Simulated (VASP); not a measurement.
# LiMg3 (P1) in VASP: further runs, part 3 of 3

VASP 6.6.1. The steps go on from the part before.

### 6 Single point, PBEsol

Contents of INCAR:

```
SYSTEM = LiMg3
PREC = Accurate
ENCUT = 520
EDIFF = 1E-6
ISMEAR = 1
SIGMA = 0.1
LREAL = .FALSE.
LASPH = .TRUE.
NELM = 80
ALGO = Normal
ISIF = 2
LWAVE = .FALSE.
LCHARG = .FALSE.
GGA = PS
NBANDS = 12
```

Contents of KPOINTS:

```
Automatic mesh
0
G
  6 6 2
  0 0 0
```

Contents of POSCAR:

```
LiMg3
1.0
    3.1461700000      0.0000000000      0.0000000000
   -1.5730900000      2.7246700000      0.0000000000
    0.0000000000      0.0000000000     10.1216000000
Li Mg
1 3
Direct
    0.5959100000      0.2683800000      0.4980000000
    0.6963500000      0.3240200000      0.0163100000
    0.0303730644      0.0347500000      0.7625200000
    0.9465300000      0.9790200000      0.2258800000
```

Potentials or basis: VASP PAW PBE potentials, release 64 (Li_sv, Mg).

Launch:

```bash
cat potpaw_PBE.64/Li_sv/POTCAR potpaw_PBE.64/Mg/POTCAR > POTCAR
mpirun -np 1 vasp_std > vasp.out
```

OUTCAR:

```text
SYSTEM = LiMg3
   PREC = Accurate
   ENCUT = 520
   EDIFF = 1E-6
   ISMEAR = 1
   LREAL = .FALSE.
   LASPH = .TRUE.
   NELM = 80
   ISIF = 2
   GGA = PS

 ion  position               nearest neighbor table
   1  0.596  0.268  0.498-   3 3.09
   2  0.696  0.324  0.016-   4 2.67   4 2.78   4 2.95   3 3.08   3 3.15   3 3.22
   3  0.030  0.035  0.763-   2 3.08   1 3.09   2 3.15   2 3.22
   4  0.947  0.979  0.226-   2 2.67   2 2.78   2 2.95

  LATTYP: Found a hexagonal cell.
 ALAT       =     3.1461700000
 C/A-ratio  =     3.2171179561

  Lattice vectors:

 A1 = (   3.1461700000,   0.0000000000,   0.0000000000)
 A2 = (  -1.5730900000,   2.7246700000,   0.0000000000)
 A3 = (   0.0000000000,   0.0000000000,  10.1216000000)

Analysis of symmetry for initial positions (statically):
=====================================================================
 Subroutine PRICEL returns:
 Original cell was already a primitive cell.

 Routine SETGRP: Setting up the symmetry group for a
 hexagonal supercell.

 Subroutine GETGRP returns: Found  1 space group operations
 (whereof  1 operations were pure point group operations)
 out of a pool of 24 trial point group operations.

The static configuration has the point symmetry C_1 .

Analysis of symmetry for dynamics (positions and initial velocities):
=====================================================================
 Subroutine PRICEL returns:
 Original cell was already a primitive cell.

 Routine SETGRP: Setting up the symmetry group for a
 hexagonal supercell.

 Subroutine GETGRP returns: Found  1 space group operations
 (whereof  1 operations were pure point group operations)
 out of a pool of 24 trial point group operations.

The dynamic configuration has the point symmetry C_1 .

 Subroutine INISYM returns: Found  1 space group operations
 (whereof  1 operations are pure point group operations),
 and found     1 'primitive' translations

[... 123 lines left out ...]
   GGA     = PS    functional components
   LHFCALC =     F    Hartree Fock is set to
   AEXX    =    0.0000 exact exchange contribution
   IVDW    =     0    specifies the selected vdW correction
   LEPSILON=     F    determine dielectric tensor
   LRPA    =     F    only Hartree local field effects (RPA)
 non-spin polarized calculation
 Methfessel and Paxton  Order N= 1 SIGMA  =   0.10
  energy-cutoff  :      520.00
  volume of cell :       86.77
 maximum number of plane-waves:      2362
   NGX = 11   NGY = 11   NGZ = 37

 number of electron       8.9999998 magnetization

 Free energy of the ion-electron system (eV)
  ---------------------------------------------------
  ext. energy  EPLUGINS =         0.00000000
  ---------------------------------------------------
  free energy    TOTEN  =        -6.83299201 eV

  energy without entropy =       -6.83125188  energy(sigma->0) =       -6.83241197

 E-fermi :   2.2303     XC(G=0):  -8.2362

 val. band max:        2.2061087625   @ k =   0.5000  -0.0000   0.0000
 cond. band min:       2.2504626762   @ k =   0.3333   0.1667   0.0000
 fundamental gap:      0.0443539137
 Fermi energy:         2.2302567659

 k-point     1 :       0.0000    0.0000    0.0000
  band No.  band energies     occupation
      1     -43.8890      2.00000
      2      -4.7271      2.00000
      3      -3.2420      2.00000
      4      -1.7187      2.00000
      5       1.0832      2.00000
      6       2.3698     -0.06385
      7       7.8838      0.00000
      8       8.6653      0.00000
      9      13.3210      0.00000
     10      13.4085      0.00000
     11      13.4383      0.00000
     12      13.4926      0.00000
[... 331 lines left out ...]
 k-point    24 :      -0.1667    0.1667    0.5000
  band No.  band energies     occupation
      1     -43.8867      2.00000
      2      -4.1409      2.00000
      3      -2.8609      2.00000
      4      -0.5022      2.00000
      5       0.2609      2.00000
      6       4.9215      0.00000
      7       5.3883      0.00000
      8       8.7164      0.00000
      9       9.7533      0.00000
     10      11.2311      0.00000
     11      11.3713      0.00000
     12      11.7990      0.00000

 [... further k-points ...]
[... 5 lines left out ...]
  --------------------------------------------------------------------------------------
  -------------------------------------------------------------------------------------
  Total        1.3390989      0.8601068      1.1687225     -0.2712443     -0.0126616      0.3432500
  in kB       24.7273716     15.8824565     21.5812563     -5.0087111     -0.2338055      6.3383441
  external PRESSURE =      20.7303615 kB  Pullay stress =       0.0000000 kB

 VOLUME and BASIS-vectors are now :
 -----------------------------------------------------------------------------
  energy-cutoff  :      520.00
  volume of cell :       86.77
      direct lattice vectors                 reciprocal lattice vectors
     3.146170000  0.000000000  0.000000000     0.317846779  0.183509045  0.000000000
    -1.573090000  2.724670000  0.000000000     0.000000000  0.367016923  0.000000000
     0.000000000  0.000000000 10.121600000     0.000000000  0.000000000  0.098798609

 POSITION                                       TOTAL-FORCE (eV/Angst)
 -----------------------------------------------------------------------------------
      1.45265      0.73125      5.04056         0.040592      0.047374     -0.032074
      1.68112      0.88285      0.16508        -0.286506      0.073494     -1.178390
      0.04089      0.09468      7.71792        -0.012809     -0.079415     -0.210316
      1.43786      2.66751      2.28627         0.258723     -0.041453      1.420781
 -----------------------------------------------------------------------------------
    total drift:                                0.000132      0.000053      0.000404

  FREE ENERGIE OF THE ION-ELECTRON SYSTEM (eV)
  ---------------------------------------------------
  free  energy   TOTEN  =        -6.8329920106 eV

  energy  without entropy=       -6.8312518810  energy(sigma->0) =       -6.83241197
```

OSZICAR:

```text
N       E                     dE             d eps       ncg     rms          rms(c)
DAV:   1     0.125301037405E+02    0.12530E+02   -0.31557E+03   960   0.561E+02
DAV:   2    -0.413858742894E+01   -0.16669E+02   -0.16287E+02  1160   0.100E+02
DAV:   3    -0.690920885137E+01   -0.27706E+01   -0.27528E+01  1804   0.203E+01
DAV:   4    -0.696327861959E+01   -0.54070E-01   -0.54036E-01  1184   0.425E+00
DAV:   5    -0.696458870241E+01   -0.13101E-02   -0.13100E-02  1416   0.582E-01    0.147E+00
DAV:   6    -0.685966470391E+01    0.10492E+00   -0.43713E-01  1140   0.136E+00    0.873E-01
DAV:   7    -0.684081894962E+01    0.18846E-01   -0.26836E-02  1200   0.527E-01    0.495E-01
DAV:   8    -0.683354113033E+01    0.72778E-02   -0.89904E-03  1196   0.345E-01    0.100E-01
DAV:   9    -0.683299867758E+01    0.54245E-03   -0.13141E-03  1132   0.161E-01    0.160E-02
DAV:  10    -0.683299348051E+01    0.51971E-05   -0.76361E-05  1220   0.406E-02    0.579E-03
DAV:  11    -0.683299221682E+01    0.12637E-05   -0.77722E-06  1212   0.113E-02    0.408E-03
DAV:  12    -0.683299201061E+01    0.20621E-06   -0.14870E-06  1020   0.455E-03
   1 F= -.68329920E+01 E0= -.68324120E+01  d E =-.174013E-02
```

stdout:

```text
POSCAR found type information on POSCAR LiMg
 POSCAR found :  2 types and       4 ions
 scaLAPACK will be used
 -----------------------------------------------------------------------------
|                                                                             |
|                                                                             |
|     You enforced a specific xc type in the INCAR file but a different       |
|     I HOPE YOU KNOW WHAT YOU ARE DOING!                                     |
|                                                                             |
 -----------------------------------------------------------------------------

 LDA part: xc-table for (Slater+PW92), standard interpolation
 POSCAR, INCAR and KPOINTS ok, starting setup
 FFT: planning ... GRIDC
 FFT: planning ... GRID_SOFT
 FFT: planning ... GRID
 WAVECAR not read
 entering main loop
```

Wall time 86 s (1 thread of AMD EPYC 7R13, shared host); peak memory 0.19 GiB.

What came out:

```yaml
Free_energy: -6.8330 eV
Largest_force: 1.445 eV/Å
Band_gap_on_the_k_mesh: none (metal or under the smearing width)
```

Forces in eV/Å, atoms in the order of the input:
```
Li   0.041  0.047 -0.032
Mg  -0.287  0.073 -1.178
Mg  -0.013 -0.079 -0.210
Mg   0.259 -0.041  1.421
```

Caveat: the k mesh is coarse (spacing up to 0.38 Å⁻¹), so the values aren't converged; the cutoff is under 1.25 times the usual one of these potentials, so pressure, stress and relaxed cells hold a basis-set (Pulay) error; the PAW data sets were made with another functional, which shifts forces and pressure a little.
